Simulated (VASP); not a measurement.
The system is CuTe.

```
Te Cu
1.0
     3.15500    0.00000    0.00000
     0.00000    4.09200    0.00000
     0.00000    0.00000    6.95600
Te Cu
2 2
Cartesian
  1.5775 2.0460 5.4166
  0.0000 0.0000 1.5394
  1.5775 0.0000 3.8070
  0.0000 2.0460 3.1490
```

| Property | Result |
| --- | --- |
| Program | VASP 6.6.1 |
| Task | single point |
| Functional | PBE |
| Potentials or basis | VASP PAW PBE potentials, release 64 (Te, Cu) |
| Cutoff | 520 eV |
| k mesh | 8 × 7 × 4 |
| Occupations | fermi-dirac, width 0.05 eV |
| Spin | no spin polarisation |

On this cell: pressure 1.3 GPa; largest force 0.072 eV/Å; band gap on the k mesh none (metal or under the smearing width).

The same run follows on a disturbed copy (atoms moved at random, drawn with an rms of 0.05 Å):

```
CELL_PARAMETERS angstrom
3.15500 0.00000 0.00000
0.00000 4.09200 0.00000
0.00000 0.00000 6.95600
ATOMIC_POSITIONS crystal
Te 0.49870 0.50409 0.78006
Te 0.98428 0.99026 0.22759
Cu 0.50338 0.99031 0.54416
Cu 0.99287 0.51006 0.45593
```

Question: What does the disturbed cell give?

Answer: The energy (extrapolated to zero smearing) moves by +8.9 meV/atom; pressure 2.1 GPa; largest force 0.557 eV/Å; band gap on the k mesh none (metal or under the smearing width).

Forces in eV/Å, atoms in the order of the input:
```
Te  -0.028 -0.226  0.068
Te   0.068  0.365 -0.363
Cu  -0.070  0.396  0.145
Cu   0.030 -0.535  0.151
```

Stress tensor (GPa, compression positive):
```
 1.45 -0.07 -0.35
-0.07  1.74 -1.38
-0.35 -1.38  3.20
```

Caveats: this functional lacks dispersion, which binds the layers, so the pressure and a relaxed spacing across them are unreliable (some runs).

Time and hardware: of two timed runs behind this (PBE single point; inputs of 4 atoms), the shorter took 2.8 min of wall time and the longer 4.9 min, on one MPI rank of Intel Xeon Platinum 8259CL (Skylake/Cascade Lake). Launch command: `mpirun -np 1 vasp_std > vasp.out`. The hosts were shared with other jobs, which can slow a run.
